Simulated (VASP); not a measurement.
# Y2C (R-3m) in VASP: notebook

Runs on Y2C. Level: PBEsol. Tasks: single point.

All numbers are computed with VASP 6.6.1; they aren't measurements. Logs are shortened: lines on timing, memory, paths and dates and some standing lists are left out, and cuts for length are marked.

**1. The cell of the first run**

It takes space group R-3m (No. 166, trigonal). The conventional cell has a = 3.563 Å, b = 3.563 Å, c = 18.264 Å, α = 90.00°, β = 90.00°, γ = 120.00°. Within 3.2 Å of Y (site symmetry 3m) lie 3 C at 2.45 Å. Within 3.2 Å of C (site symmetry -3m) lie 6 Y at 2.45 Å.

**2. Single point, PBEsol**

INCAR reads:

```
  PREC = Accurate
  ENCUT = 520
  EDIFF = 1E-6
  ISMEAR = 0
  SIGMA = 0.1
  LREAL = F
  LASPH = T
  NELM = 100
  ALGO = Normal
  ISIF = 2
  LWAVE = F
  LCHARG = F
  GGA = PS
  NBANDS = 20
```

KPOINTS reads:

```
regular mesh
0
Gamma
  12 12 12
```

POSCAR reads:

```
Y2C
1.0
    1.7814415088      1.0285157347      6.0878374291
   -1.7814415088      1.0285157347      6.0878374291
    0.0000000000     -2.0570314693      6.0878374291
Y C
2 1
Direct
    0.2601510092      0.2601510092      0.2601510092
    0.7398489908      0.7398489908      0.7398489908
    0.0000000000      0.0000000000      0.0000000000
```

Potentials or basis: VASP PAW PBE potentials, release 64 (Y_sv, C).

The run is started by

```bash
cat potpaw_PBE.64/Y_sv/POTCAR potpaw_PBE.64/C/POTCAR > POTCAR
mpirun -np 1 vasp_std > vasp.out
```

OUTCAR:

```text
PREC = Accurate
   ENCUT = 520
   EDIFF = 1E-6
   ISMEAR = 0
   LREAL = F
   LASPH = T
   NELM = 100
   ISIF = 2
   GGA = PS

 ion  position               nearest neighbor table
   1  0.260  0.260  0.260-   3 2.45   3 2.45   3 2.45   2 3.37   2 3.37   2 3.37   2 3.99   2 3.99
                             2 3.99
   2  0.740  0.740  0.740-   3 2.45   3 2.45   3 2.45   1 3.37   1 3.37   1 3.37   1 3.99   1 3.99
                             1 3.99
   3  0.000  0.000  0.000-   2 2.45   2 2.45   1 2.45   1 2.45   2 2.45   1 2.45

  LATTYP: Found a trigonal (rhomboedric) cell.
 ALAT       =     6.4259740918
 COS(alpha) =     0.8462924536

  Lattice vectors:

 A1 = (   1.7814415088,   1.0285157347,   6.0878374291)
 A2 = (  -1.7814415088,   1.0285157347,   6.0878374291)
 A3 = (   0.0000000000,  -2.0570314693,   6.0878374291)

Analysis of symmetry for initial positions (statically):
=====================================================================
 Subroutine PRICEL returns:
 Original cell was already a primitive cell.

 Routine SETGRP: Setting up the symmetry group for a
 trigonal (rhombohedral) supercell.

 Subroutine GETGRP returns: Found 12 space group operations
 (whereof 12 operations were pure point group operations)
 out of a pool of 12 trial point group operations.

The static configuration has the point symmetry D_3d.

Analysis of symmetry for dynamics (positions and initial velocities):
=====================================================================
 Subroutine PRICEL returns:
 Original cell was already a primitive cell.

 Routine SETGRP: Setting up the symmetry group for a
 trigonal (rhombohedral) supercell.

 Subroutine GETGRP returns: Found 12 space group operations
 (whereof 12 operations were pure point group operations)
 out of a pool of 12 trial point group operations.

The dynamic configuration has the point symmetry D_3d.

 Subroutine INISYM returns: Found 12 space group operations
 (whereof 12 operations are pure point group operations),
 and found     1 'primitive' translations

----------------------------------------------------------------------------------------

                                     Primitive cell

  volume of cell :      66.9263

  direct lattice vectors                    reciprocal lattice vectors
     1.781441509  1.028515735  6.087837429     0.280671578  0.162045811  0.054753981
    -1.781441509  1.028515735  6.087837429    -0.280671578  0.162045811  0.054753981
     0.000000000 -2.057031469  6.087837429     0.000000000 -0.324091623  0.054753981

  length of vectors
     6.425974092  6.425974092  6.425974092     0.328684314  0.328684314  0.328684314

  position of ions in fractional coordinates (direct lattice)
     0.260151009  0.260151009  0.260151009
     0.739848991  0.739848991  0.739848991
     0.000000000  0.000000000  0.000000000

  ion indices of the primitive-cell ions
   primitive index   ion index
                 1           1
                 2           2
                 3           3

----------------------------------------------------------------------------------------

 KPOINTS: regular mesh

Automatic generation of k-mesh.
 Grid dimensions read from file:
 generate k-points for:   12   12   12

 Generating k-lattice:

  Cartesian coordinates                     Fractional coordinates (reciprocal lattice)
     0.023389298  0.013503818  0.004562832     0.083333333 -0.000000000 -0.000000000
    -0.023389298  0.013503818  0.004562832    -0.000000000  0.083333333 -0.000000000
     0.000000000 -0.027007635  0.004562832     0.000000000  0.000000000  0.083333333

  Length of vectors
     0.027390359  0.027390359  0.027390359

  Shift w.r.t. Gamma in fractional coordinates (k-lattice)
     0.000000000  0.000000000  0.000000000

 Subroutine IBZKPT returns following result:
 ===========================================

 Found    189 irreducible k-points:

 Following reciprocal coordinates:
            Coordinates               Weight
  0.000000  0.000000  0.000000      1.000000
  0.083333 -0.000000 -0.000000      6.000000
  0.166667  0.000000  0.000000      6.000000
  0.250000  0.000000 -0.000000      6.000000
  0.333333  0.000000  0.000000      6.000000
  0.416667  0.000000 -0.000000      6.000000
[... 16 lines left out ...]
  0.500000  0.166667  0.000000     12.000000
 -0.416667  0.166667 -0.000000     12.000000
 [... further k-points ...]
   k-points           NKPTS =    189   k-points in BZ     NKDIM =    189   number of bands    NBANDS=     20
   number of dos      NEDOS =    301   number of ions     NIONS =      3
   total plane-waves  NPLWV = 110592
   dimension x,y,z NGX =    48 NGY =   48 NGZ =   48
   dimension x,y,z NGXF=    96 NGYF=   96 NGZF=   96
   ions per type =               2   1
   NGX,Y,Z   is equivalent  to a cutoff of  12.42, 12.42, 12.42 a.u.
   NGXF,Y,Z  is equivalent  to a cutoff of  24.84, 24.84, 24.84 a.u.
 SYSTEM =  unknown system
   PREC   = accura    normal or accurate (medium, high low for compatibility)
   ISTART =      0    job   : 0-new  1-cont  2-samecut
   ICHARG =      2    charge: 1-file 2-atom 10-const
   ISPIN  =      1    spin polarized calculation?
   LNONCOLLINEAR =      F non collinear calculations
   LSORBIT =      F    spin-orbit coupling
   LASPH  =      T    aspherical Exc in radial PAW
   ENCUT  =  520.0 eV  38.22 Ry    6.18 a.u.  11.95 11.95 11.95*2*pi/ulx,y,z
   NELM   =    100;   NELMIN=  2; NELMDL= -5     # of ELM steps
   EDIFF  = 0.1E-05   stopping-criterion for ELM
   LREAL  =      F    real-space projection
   EDIFFG = 0.1E-04   stopping-criterion for IOM
   NSW    =      0    number of steps for IOM
   IBRION =     -1    ionic relax: 0-MD 1-quasi-New 2-CG
   NFREE  =      0    steps in history (QN), initial steepest desc. (CG)
   ISIF   =      2    stress and relaxation
   ISYM   =      2    0-nonsym 1-usesym 2-fastsym
   POTIM  = 0.5000    time-step for ionic-motion
   TEBEG  =    0.0;   TEEND  =   0.0 temperature during run
   PSTRESS=    0.0 pullay stress
   NELECT =      26.0000    total number of electrons
   NUPDOWN=      -1.0000    fix difference up-down
   EMIN   =  10.00;   EMAX   =-10.00  energy-range for DOS
   EFERMI =   0.00;   METHOD = LEGACY
   ISMEAR =     0;   SIGMA  =   0.10  broadening in eV -4-tet -1-fermi 0-gaus
   EFERMI_NEDOS =   21; number of points for ismear=-14 and -15
   IALGO  =     38    algorithm
   IMIX   =      4    mixing-type and parameters
     AMIX     =   0.40;   BMIX     =  1.00
     AMIX_MAG =   1.60;   BMIX_MAG =  1.00
  volume/ion in A,a.u.               =      22.31       150.55
  Fermi-wavevector in a.u.,A,eV,Ry     =   1.194539  2.257351 19.414473  1.426924
  Thomas-Fermi vector in A             =   2.330527
   LORBIT       =      0    0 simple, 1 ext, 2 COOP (PROOUT), +10 PAW based schemes
   GGA     = PS    functional components
   LHFCALC =     F    Hartree Fock is set to
   AEXX    =    0.0000 exact exchange contribution
   IVDW    =     0    specifies the selected vdW correction
   LEPSILON=     F    determine dielectric tensor
   LRPA    =     F    only Hartree local field effects (RPA)
 non-spin polarized calculation
 Gauss-broadening in eV      SIGMA  =   0.10
  energy-cutoff  :      520.00
  volume of cell :       66.93
 maximum number of plane-waves:      1840
   NGX = 23   NGY = 23   NGZ = 23

 number of electron      26.0000001 magnetization

 Free energy of the ion-electron system (eV)
  ---------------------------------------------------
  ext. energy  EPLUGINS =         0.00000000
  ---------------------------------------------------
  free energy    TOTEN  =       -24.28032953 eV

  energy without entropy =      -24.26299672  energy(sigma->0) =      -24.27166313

 E-fermi :   3.3272     XC(G=0): -10.0306

 val. band max:        3.3229286406   @ k =   0.4167   0.4167  -0.0000
 cond. band min:       3.3273240300   @ k =  -0.4167   0.1667   0.0833
 fundamental gap:      0.0043953894
 Fermi energy:         3.3272174197

 k-point     1 :       0.0000    0.0000    0.0000
  band No.  band energies     occupation
      1     -38.5253      2.00000
      2     -38.4419      2.00000
      3     -18.9534      2.00000
      4     -18.3558      2.00000
      5     -18.3558      2.00000
      6     -18.2793      2.00000
[... 12 lines left out ...]
     19       7.5699      0.00000
     20       8.2420      0.00000

 k-point     2 :       0.0833   -0.0000   -0.0000
  band No.  band energies     occupation
      1     -38.5205      2.00000
      2     -38.4398      2.00000
      3     -18.9402      2.00000
      4     -18.3994      2.00000
      5     -18.3672      2.00000
      6     -18.3144      2.00000
[... 12 lines left out ...]
     19       7.8673      0.00000
     20       8.4246      0.00000

 k-point     3 :       0.1667    0.0000    0.0000
  band No.  band energies     occupation
      1     -38.5071      2.00000
      2     -38.4341      2.00000
      3     -18.9053      2.00000
      4     -18.5078      2.00000
      5     -18.4049      2.00000
      6     -18.3971      2.00000
[... 12 lines left out ...]
     19       7.6587      0.00000
     20       8.5323      0.00000

 k-point     4 :       0.2500    0.0000   -0.0000
  band No.  band energies     occupation
      1     -38.4881      2.00000
      2     -38.4271      2.00000
      3     -18.8680      2.00000
      4     -18.6449      2.00000
      5     -18.5105      2.00000
      6     -18.4360      2.00000
[... 12 lines left out ...]
     19       7.6744      0.00000
     20       8.5001      0.00000

 k-point     5 :       0.3333    0.0000    0.0000
  band No.  band energies     occupation
      1     -38.4674      2.00000
      2     -38.4217      2.00000
      3     -18.8771      2.00000
      4     -18.7612      2.00000
      5     -18.5691      2.00000
      6     -18.4735      2.00000
[... 12 lines left out ...]
     19       8.3061      0.00000
     20       8.4354      0.00000
[... 353 lines left out ...]
      6     -18.4259      2.00000
[... 12 lines left out ...]
     19       8.1074      0.00000
     20       8.9911      0.00000

 k-point    22 :       0.4167    0.1667    0.0000
  band No.  band energies     occupation
      1     -38.4590      2.00000
      2     -38.4205      2.00000
      3     -18.8746      2.00000
      4     -18.7493      2.00000
      5     -18.6236      2.00000
      6     -18.4682      2.00000
[... 12 lines left out ...]
     19       8.3285      0.00000
     20       9.0017      0.00000

 k-point    23 :       0.5000    0.1667    0.0000
  band No.  band energies     occupation
      1     -38.4432      2.00000
      2     -38.4197      2.00000
      3     -18.9093      2.00000
      4     -18.8036      2.00000
      5     -18.6249      2.00000
      6     -18.5221      2.00000
[... 12 lines left out ...]
     19       8.5766      0.00000
     20       8.7447      0.00000

 k-point    24 :      -0.4167    0.1667   -0.0000
  band No.  band energies     occupation
      1     -38.4365      2.00000
      2     -38.4203      2.00000
      3     -18.9242      2.00000
      4     -18.8214      2.00000
      5     -18.6265      2.00000
      6     -18.5439      2.00000
[... 12 lines left out ...]
     19       8.3409      0.00000
     20       8.8880      0.00000

 [... further k-points ...]
[... 5 lines left out ...]
  --------------------------------------------------------------------------------------
  -------------------------------------------------------------------------------------
  Total       -0.0377170     -0.0377170     -0.0248158      0.0000000     -0.0000000      0.0000000
  in kB       -0.9029239     -0.9029239     -0.5940771      0.0000000     -0.0000000      0.0000000
  external PRESSURE =      -0.7999750 kB  Pullay stress =       0.0000000 kB

 VOLUME and BASIS-vectors are now :
 -----------------------------------------------------------------------------
  energy-cutoff  :      520.00
  volume of cell :       66.93
      direct lattice vectors                 reciprocal lattice vectors
     1.781441509  1.028515735  6.087837429     0.280671578  0.162045811  0.054753981
    -1.781441509  1.028515735  6.087837429    -0.280671578  0.162045811  0.054753981
     0.000000000 -2.057031469  6.087837429     0.000000000 -0.324091623  0.054753981

 POSITION                                       TOTAL-FORCE (eV/Angst)
 -----------------------------------------------------------------------------------
      0.00000      0.00000      4.75127         0.000000      0.000000      0.002855
      0.00000      0.00000     13.51224         0.000000     -0.000000     -0.002855
      0.00000      0.00000      0.00000         0.000000     -0.000000     -0.000000
 -----------------------------------------------------------------------------------
    total drift:                                0.000000     -0.000000      0.000000

  FREE ENERGIE OF THE ION-ELECTRON SYSTEM (eV)
  ---------------------------------------------------
  free  energy   TOTEN  =       -24.2803295331 eV

  energy  without entropy=      -24.2629967239  energy(sigma->0) =      -24.27166313
```

Run time: 3.9 min. Hardware: 1 thread of Intel Xeon 6975P-C (Granite Rapids), shared host; peak memory 0.51 GiB.

Results:

* Free energy: -24.2803 eV
* Pressure: -0.1 GPa
* Band gap on the k mesh: zero (bands 13 and 14 overlap by 0.41 eV)

Forces in eV/Å, atoms in the order of the input:
```
Y    0.000  0.000  0.003
Y    0.000  0.000 -0.003
C    0.000  0.000  0.000
```

Caveat: the PAW data sets were made with another functional, which shifts forces and pressure a little.

**3. Single point, PBEsol**

INCAR reads:

```
PREC = Accurate ; ENCUT = 520
EDIFF = 1E-6 ; ISMEAR = -1
SIGMA = 0.15 ; LREAL = False
LASPH = True ; NELM = 60
ALGO = Normal ; ISIF = 2
LWAVE = False ; LCHARG = False
GGA = PS ; NBANDS = 20
```

KPOINTS is that of step 2.

POSCAR reads:

```
Y2C
1.0
    1.7841747852      1.0300937925      6.0738258920
   -1.7841747852      1.0300937925      6.0738258920
    0.0000000000     -2.0601875850      6.0738258920
Y C
2 1
Direct
    0.2602533921      0.2602533921      0.2602533921
    0.7397466079      0.7397466079      0.7397466079
    0.0000000000      0.0000000000      0.0000000000
```

Potentials or basis: VASP PAW PBE potentials, release 64 (Y_sv, C).

The run is started by

```bash
cat potpaw_PBE.64/Y_sv/POTCAR potpaw_PBE.64/C/POTCAR > POTCAR
mpirun -np 1 vasp_std > vasp.out
```

Run time: 4.2 min. Hardware: 1 thread of Intel Xeon 6975P-C (Granite Rapids), shared host; peak memory 0.51 GiB.

Results (log left out):

```yaml
Free_energy: -24.3718 eV
Pressure: -0.1 GPa
Band_gap_on_the_k_mesh: zero (bands 13 and 14 overlap by 0.39 eV)
```

Forces in eV/Å, atoms in the order of the input:
```
Y    0.000  0.000  0.002
Y    0.000  0.000 -0.002
C    0.000  0.000  0.000
```

Levels at points of the mesh, in eV from the Fermi level:
```csv
k point,band 11,band 12,band 13,band 14,band 15,band 16
"(0.00, 0.00, 0.00)",-1.94,-1.39,-1.39,2.14,2.15,2.15
"(0.50, 0.00, 0.00)",-1.56,-1.18,-0.32,-0.04,0.86,3.58
"(0.50, 0.50, 0.00)",-1.44,-1.27,-0.50,-0.02,1.41,3.68
"(0.50, 0.50, 0.50)",-1.33,-1.33,-0.77,0.99,2.34,2.34
```

Caveat: the PAW data sets were made with another functional, which shifts forces and pressure a little.

**4. Single point, PBEsol, collinear spin**

This run uses another cell than the first one, of 22.71 Å³/atom.

INCAR reads:

```
PREC = Accurate
ENCUT = 520
EDIFF = 1E-6
ISMEAR = 0
SIGMA = 0.1
LREAL = False
LASPH = True
NELM = 150
ALGO = Normal
ISIF = 2
LWAVE = False
LCHARG = True
ISPIN = 2
MAGMOM = 0 0 1
LORBIT = 11
LMAXMIX = 4
GGA = PS
LELF = True
LVHAR = True
NBANDS = 24
```

KPOINTS reads:

```
Automatic mesh
0
Gamma
  6 6 6
```

POSCAR reads:

```
Y2C
1.0
    1.8124192369      1.0464007343      5.9880000000
   -1.8124192369      1.0464007343      5.9880000000
    0.0000000000     -2.0928014686      5.9880000000
Y C
2 1
Direct
    0.2579300000      0.2579300000      0.2579300000
    0.7420700000      0.7420700000      0.7420700000
    0.0000000000      0.0000000000      0.0000000000
```

The run is started by

```bash
cat potpaw_PBE.64/Y_sv/POTCAR potpaw_PBE.64/C/POTCAR > POTCAR
mpirun -np 1 vasp_std > vasp.out
```

Run time: 2.6 min. Hardware: 1 thread of Intel Xeon 6975P-C (Granite Rapids), shared host; peak memory 0.47 GiB.

It converged, with:

| Property | Result |
| --- | --- |
| Free energy | -24.2432 eV |
| Pressure | -2.8 GPa |
| Largest force | 0.517 eV/Å |
| Net moment | 0.27 μB per cell |
| Site moments | Y +0.07; C -0.01 μB |
| Valence electrons inside the program's atomic spheres | Y 9.66; C 2.28 |

Forces on the atoms (eV/Å):
```
Y    0.000  0.000  0.517
Y    0.000  0.000 -0.517
C    0.000  0.000  0.000
```

Stress tensor (GPa, compression positive):
```
-3.56  0.00  0.00
 0.00 -3.56  0.00
 0.00  0.00 -1.39
```

Levels at points of the mesh, in eV from the Fermi level:
Spin up:
```csv
k point,band 10,band 11,band 12,band 13,band 14,band 15,band 16,band 17
"(0.00, 0.00, 0.00)",-3.39,-2.00,-1.29,-1.29,2.05,2.05,2.20,3.88
"(0.50, 0.00, 0.00)",-2.88,-1.53,-1.10,-0.32,-0.22,0.80,3.35,3.60
"(0.50, 0.50, 0.00)",-3.25,-1.39,-1.21,-0.49,-0.26,1.36,3.61,4.16
"(0.50, 0.50, 0.50)",-4.04,-1.22,-1.22,-0.59,0.88,2.28,2.28,3.72
```
Spin down:
```
           k point  band 11  band 12  band 13  band 14  band 15  band 16
(0.00, 0.00, 0.00)    -1.82    -1.27    -1.27     2.11     2.11     2.27
(0.50, 0.00, 0.00)    -1.51    -1.09    -0.22     0.00     0.91     3.45
(0.50, 0.50, 0.00)    -1.38    -1.20    -0.42     0.05     1.45     3.81
(0.50, 0.50, 0.50)    -1.20    -1.20    -0.50     1.03     2.36     2.36
```

Caveat: the PAW data sets were made with another functional, which shifts forces and pressure a little.

**5. The runs side by side**

```tsv
spin	cell	k mesh	smearing	gap on the mesh (eV)	pressure (GPa)
off	a = 6.426 Å, angles 32.2°, 3 atoms	12 × 12 × 12	gaussian 0.1 eV	none	-0.1
off	a = 6.414 Å, angles 32.3°, 3 atoms	12 × 12 × 12	fermi-dirac 0.15 eV	none	-0.1
collinear	a = 6.343 Å, angles 33.2°, 3 atoms	6 × 6 × 6	gaussian 0.1 eV	none	-2.8
```

Alike in all rows: task single point; level PBEsol; potentials or basis VASP PAW PBE potentials, release 64 (Y_sv, C); cutoff (eV) 520.

Caveats: the PAW data sets were made with another functional, which shifts forces and pressure a little.

Total energies depend on the potentials used, so only differences within one code and one set of settings carry meaning.
